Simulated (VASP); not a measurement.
# TiRh (Pm-3m) in VASP: further runs

Runs on TiRh. Level: PBEsol. Tasks: single point.

Program: VASP 6.6.1. These are calculated values, not measurements. Logs are shortened: lines on timing, memory, paths and dates and some standing lists are left out, and cuts for length are marked.

## (1) The cell of the first run

It takes space group Pm-3m (No. 221, cubic). The conventional cell has a = 3.072 Å, b = 3.072 Å, c = 3.072 Å, α = 90.00°, β = 90.00°, γ = 90.00°. Ti (site symmetry m-3m) has 8 Rh at 2.66 Å and 6 Ti at 3.07 Å within 3.5 Å. Rh (site symmetry m-3m) has 8 Ti at 2.66 Å and 6 Rh at 3.07 Å within 3.5 Å.

## (2) Single point, PBEsol

INCAR reads:

```
SYSTEM = TiRh
PREC = Accurate ; ENCUT = 520
EDIFF = 1E-6 ; ISMEAR = -1
SIGMA = 0.1 ; LREAL = .FALSE.
LASPH = .TRUE. ; NELM = 100
ALGO = Normal ; ISIF = 2
LWAVE = .FALSE. ; LCHARG = .FALSE.
GGA = PS ; NBANDS = 20
```

KPOINTS reads:

```
Automatic mesh
0
G
  10 10 10
  0 0 0
```

POSCAR reads:

```
TiRh
1.0
    3.0719811459      0.0000000000      0.0000000000
    0.0000000000      3.0719811459      0.0000000000
    0.0000000000      0.0000000000      3.0719811459
Ti Rh
1 1
Direct
    0.5000000000      0.5000000000      0.5000000000
    0.0000000000      0.0000000000      0.0000000000
```

Potentials or basis: VASP PAW PBE potentials, release 64 (Ti_sv, Rh_pv).

On the command line:

```sh
cat potpaw_PBE.64/Ti_sv/POTCAR potpaw_PBE.64/Rh_pv/POTCAR > POTCAR
mpirun -np 1 vasp_std > vasp.out
```

OUTCAR:

```text
SYSTEM = TiRh
   PREC = Accurate
   ENCUT = 520
   EDIFF = 1E-6
   ISMEAR = -1
   LREAL = .FALSE.
   LASPH = .TRUE.
   NELM = 100
   ISIF = 2
   GGA = PS

 ion  position               nearest neighbor table
   1  0.500  0.500  0.500-   2 2.66   2 2.66   2 2.66   2 2.66   2 2.66   2 2.66   2 2.66   2 2.66

   2  0.000  0.000  0.000-   1 2.66   1 2.66   1 2.66   1 2.66   1 2.66   1 2.66   1 2.66   1 2.66

  LATTYP: Found a simple cubic cell.
 ALAT       =     3.0719811459

  Lattice vectors:

 A1 = (   3.0719811459,   0.0000000000,   0.0000000000)
 A2 = (   0.0000000000,   3.0719811459,   0.0000000000)
 A3 = (   0.0000000000,   0.0000000000,   3.0719811459)

Analysis of symmetry for initial positions (statically):
=====================================================================
 Subroutine PRICEL returns:
 Original cell was already a primitive cell.

 Routine SETGRP: Setting up the symmetry group for a
 simple cubic supercell.

 Subroutine GETGRP returns: Found 48 space group operations
 (whereof 48 operations were pure point group operations)
 out of a pool of 48 trial point group operations.

The static configuration has the point symmetry O_h .

Analysis of symmetry for dynamics (positions and initial velocities):
=====================================================================
 Subroutine PRICEL returns:
 Original cell was already a primitive cell.

 Routine SETGRP: Setting up the symmetry group for a
 simple cubic supercell.

 Subroutine GETGRP returns: Found 48 space group operations
 (whereof 48 operations were pure point group operations)
 out of a pool of 48 trial point group operations.

The dynamic configuration has the point symmetry O_h .

 Subroutine INISYM returns: Found 48 space group operations
 (whereof 48 operations are pure point group operations),
 and found     1 'primitive' translations

----------------------------------------------------------------------------------------

                                     Primitive cell

  volume of cell :      28.9905

  direct lattice vectors                    reciprocal lattice vectors
     3.071981146  0.000000000  0.000000000     0.325522831  0.000000000  0.000000000
     0.000000000  3.071981146  0.000000000     0.000000000  0.325522831  0.000000000
     0.000000000  0.000000000  3.071981146     0.000000000  0.000000000  0.325522831

  length of vectors
     3.071981146  3.071981146  3.071981146     0.325522831  0.325522831  0.325522831

  position of ions in fractional coordinates (direct lattice)
     0.500000000  0.500000000  0.500000000
     0.000000000  0.000000000  0.000000000

  ion indices of the primitive-cell ions
   primitive index   ion index
                 1           1
                 2           2

----------------------------------------------------------------------------------------

 KPOINTS: Automatic mesh

Automatic generation of k-mesh.
 Grid dimensions read from file:
 generate k-points for:   10   10   10

 Generating k-lattice:

  Cartesian coordinates                     Fractional coordinates (reciprocal lattice)
     0.032552283  0.000000000  0.000000000     0.100000000  0.000000000  0.000000000
     0.000000000  0.032552283  0.000000000     0.000000000  0.100000000  0.000000000
     0.000000000  0.000000000  0.032552283     0.000000000  0.000000000  0.100000000

  Length of vectors
     0.032552283  0.032552283  0.032552283

  Shift w.r.t. Gamma in fractional coordinates (k-lattice)
     0.000000000  0.000000000  0.000000000

 Subroutine IBZKPT returns following result:
 ===========================================

 Found     56 irreducible k-points:

 Following reciprocal coordinates:
            Coordinates               Weight
  0.000000  0.000000  0.000000      1.000000
  0.100000  0.000000  0.000000      6.000000
  0.200000  0.000000  0.000000      6.000000
  0.300000  0.000000  0.000000      6.000000
  0.400000  0.000000  0.000000      6.000000
  0.500000  0.000000  0.000000      3.000000
[... 16 lines left out ...]
  0.200000  0.100000  0.100000     24.000000
  0.300000  0.100000  0.100000     24.000000
 [... further k-points ...]
   k-points           NKPTS =     56   k-points in BZ     NKDIM =     56   number of bands    NBANDS=     20
   number of dos      NEDOS =    301   number of ions     NIONS =      2
   total plane-waves  NPLWV =  13824
   dimension x,y,z NGX =    24 NGY =   24 NGZ =   24
   dimension x,y,z NGXF=    48 NGYF=   48 NGZF=   48
   ions per type =               1   1
   NGX,Y,Z   is equivalent  to a cutoff of  12.99, 12.99, 12.99 a.u.
   NGXF,Y,Z  is equivalent  to a cutoff of  25.98, 25.98, 25.98 a.u.
 SYSTEM =  TiRh
   PREC   = accura    normal or accurate (medium, high low for compatibility)
   ISTART =      0    job   : 0-new  1-cont  2-samecut
   ICHARG =      2    charge: 1-file 2-atom 10-const
   ISPIN  =      1    spin polarized calculation?
   LNONCOLLINEAR =      F non collinear calculations
   LSORBIT =      F    spin-orbit coupling
   LASPH  =      T    aspherical Exc in radial PAW
   ENCUT  =  520.0 eV  38.22 Ry    6.18 a.u.   5.71  5.71  5.71*2*pi/ulx,y,z
   NELM   =    100;   NELMIN=  2; NELMDL= -5     # of ELM steps
   EDIFF  = 0.1E-05   stopping-criterion for ELM
   LREAL  =      F    real-space projection
   EDIFFG = 0.1E-04   stopping-criterion for IOM
   NSW    =      0    number of steps for IOM
   IBRION =     -1    ionic relax: 0-MD 1-quasi-New 2-CG
   NFREE  =      0    steps in history (QN), initial steepest desc. (CG)
   ISIF   =      2    stress and relaxation
   ISYM   =      2    0-nonsym 1-usesym 2-fastsym
   POTIM  = 0.5000    time-step for ionic-motion
   TEBEG  =    0.0;   TEEND  =   0.0 temperature during run
   PSTRESS=    0.0 pullay stress
   NELECT =      27.0000    total number of electrons
   NUPDOWN=      -1.0000    fix difference up-down
   EMIN   =  10.00;   EMAX   =-10.00  energy-range for DOS
   EFERMI =   0.00;   METHOD = LEGACY
   ISMEAR =    -1;   SIGMA  =   0.10  broadening in eV -4-tet -1-fermi 0-gaus
   EFERMI_NEDOS =   21; number of points for ismear=-14 and -15
   IALGO  =     38    algorithm
   IMIX   =      4    mixing-type and parameters
     AMIX     =   0.40;   BMIX     =  1.00
     AMIX_MAG =   1.60;   BMIX_MAG =  1.00
  volume/ion in A,a.u.               =      14.50        97.82
  Fermi-wavevector in a.u.,A,eV,Ry     =   1.598739  3.021178 34.776029  2.555966
  Thomas-Fermi vector in A             =   2.696141
   LORBIT       =      0    0 simple, 1 ext, 2 COOP (PROOUT), +10 PAW based schemes
   GGA     = PS    functional components
   LHFCALC =     F    Hartree Fock is set to
   AEXX    =    0.0000 exact exchange contribution
   IVDW    =     0    specifies the selected vdW correction
   LEPSILON=     F    determine dielectric tensor
   LRPA    =     F    only Hartree local field effects (RPA)
 non-spin polarized calculation
  energy-cutoff  :      520.00
  volume of cell :       28.99
 maximum number of plane-waves:       804
 NGX is ok and might be reduce to    24
   NGX = 11   NGY = 11   NGZ = 11

 number of electron      27.0000016 magnetization

 Free energy of the ion-electron system (eV)
  ---------------------------------------------------
  ext. energy  EPLUGINS =         0.00000000
  ---------------------------------------------------
  free energy    TOTEN  =       -17.96664504 eV

  energy without entropy =      -17.87905225  energy(sigma->0) =      -17.92284865

 E-fermi :  11.1539     XC(G=0): -13.2073

 val. band max:       11.1382798555   @ k =   0.5000   0.2000   0.2000
 cond. band min:      11.1562436445   @ k =   0.5000   0.4000   0.3000
 fundamental gap:      0.0179637890
 Fermi energy:        11.1538519926

 k-point     1 :       0.0000    0.0000    0.0000
  band No.  band energies     occupation
      1     -46.1497      2.00000
      2     -35.6798      2.00000
      3     -35.6798      2.00000
      4     -35.6798      2.00000
      5     -22.3749      2.00000
      6     -22.3749      2.00000
[... 12 lines left out ...]
     19      19.9026      0.00000
     20      19.9026      0.00000

 k-point     2 :       0.1000    0.0000    0.0000
  band No.  band energies     occupation
      1     -46.1480      2.00000
      2     -35.6884      2.00000
      3     -35.6787      2.00000
      4     -35.6787      2.00000
      5     -22.3985      2.00000
      6     -22.3744      2.00000
[... 12 lines left out ...]
     19      19.1283      0.00000
     20      20.4571      0.00000

 k-point     3 :       0.2000    0.0000    0.0000
  band No.  band energies     occupation
      1     -46.1436      2.00000
      2     -35.7107      2.00000
      3     -35.6758      2.00000
      4     -35.6758      2.00000
      5     -22.4599      2.00000
      6     -22.3732      2.00000
[... 12 lines left out ...]
     19      17.4608      0.00000
     20      21.8486      0.00000

 k-point     4 :       0.3000    0.0000    0.0000
  band No.  band energies     occupation
      1     -46.1380      2.00000
      2     -35.7382      2.00000
      3     -35.6723      2.00000
      4     -35.6723      2.00000
      5     -22.5350      2.00000
      6     -22.3717      2.00000
[... 12 lines left out ...]
     19      15.7629      0.00000
     20      23.6863      0.00000

 k-point     5 :       0.4000    0.0000    0.0000
  band No.  band energies     occupation
      1     -46.1335      2.00000
      2     -35.7603      2.00000
      3     -35.6694      2.00000
      4     -35.6694      2.00000
      5     -22.5952      2.00000
      6     -22.3705      2.00000
[... 12 lines left out ...]
     19      14.6629      0.00000
     20      25.7032      0.00000
[... 353 lines left out ...]
      6     -22.5625      2.00000
[... 12 lines left out ...]
     19      13.9996      0.00000
     20      19.7102      0.00000

 k-point    22 :       0.1000    0.1000    0.1000
  band No.  band energies     occupation
      1     -46.1444      2.00000
      2     -35.6877      2.00000
      3     -35.6877      2.00000
      4     -35.6840      2.00000
      5     -22.4037      2.00000
      6     -22.3929      2.00000
[... 12 lines left out ...]
     19      19.9357      0.00000
     20      19.9357      0.00000

 k-point    23 :       0.2000    0.1000    0.1000
  band No.  band energies     occupation
      1     -46.1396      2.00000
      2     -35.7099      2.00000
      3     -35.6847      2.00000
      4     -35.6830      2.00000
      5     -22.4567      2.00000
      6     -22.3946      2.00000
[... 12 lines left out ...]
     19      18.2367      0.00000
     20      21.2198      0.00000

 k-point    24 :       0.3000    0.1000    0.1000
  band No.  band energies     occupation
      1     -46.1337      2.00000
      2     -35.7381      2.00000
      3     -35.6810      2.00000
      4     -35.6808      2.00000
      5     -22.5284      2.00000
      6     -22.3906      2.00000
[... 12 lines left out ...]
     19      16.3806      0.00000
     20      22.5518      0.00000

 [... further k-points ...]

------------------------ aborting loop because EDIFF is reached ----------------------------------------

  FORCE on cell =-STRESS in cart. coord.  units (eV):
  Direction    XX          YY          ZZ          XY          YZ          ZX
  --------------------------------------------------------------------------------------
  -------------------------------------------------------------------------------------
  Total       -0.0228449     -0.0228449     -0.0228449      0.0000000      0.0000000     -0.0000000
  in kB       -1.2625360     -1.2625360     -1.2625360      0.0000000      0.0000000     -0.0000000
  external PRESSURE =      -1.2625360 kB  Pullay stress =       0.0000000 kB

 VOLUME and BASIS-vectors are now :
 -----------------------------------------------------------------------------
  energy-cutoff  :      520.00
  volume of cell :       28.99
      direct lattice vectors                 reciprocal lattice vectors
     3.071981146  0.000000000  0.000000000     0.325522831  0.000000000  0.000000000
     0.000000000  3.071981146  0.000000000     0.000000000  0.325522831  0.000000000
     0.000000000  0.000000000  3.071981146     0.000000000  0.000000000  0.325522831

 POSITION                                       TOTAL-FORCE (eV/Angst)
 -----------------------------------------------------------------------------------
      1.53599      1.53599      1.53599         0.000000      0.000000      0.000000
      0.00000      0.00000      0.00000         0.000000      0.000000      0.000000
 -----------------------------------------------------------------------------------
    total drift:                                0.000000      0.000000     -0.000000

  FREE ENERGIE OF THE ION-ELECTRON SYSTEM (eV)
  ---------------------------------------------------
  free  energy   TOTEN  =       -17.9666450429 eV

  energy  without entropy=      -17.8790522519  energy(sigma->0) =      -17.92284865
```

Wall time 11 s (1 thread of Intel Xeon Platinum 8559C (Emerald Rapids), shared host); peak memory 0.16 GiB.

Results:

```yaml
Free_energy: -17.9666 eV
Pressure: -0.1 GPa
Band_gap_on_the_k_mesh: zero (an odd number of electrons rules out a gap without spin polarisation)
```

Caveat: the PAW data sets were made with another functional, which shifts forces and pressure a little.

(Continued in part 2 of 2.)
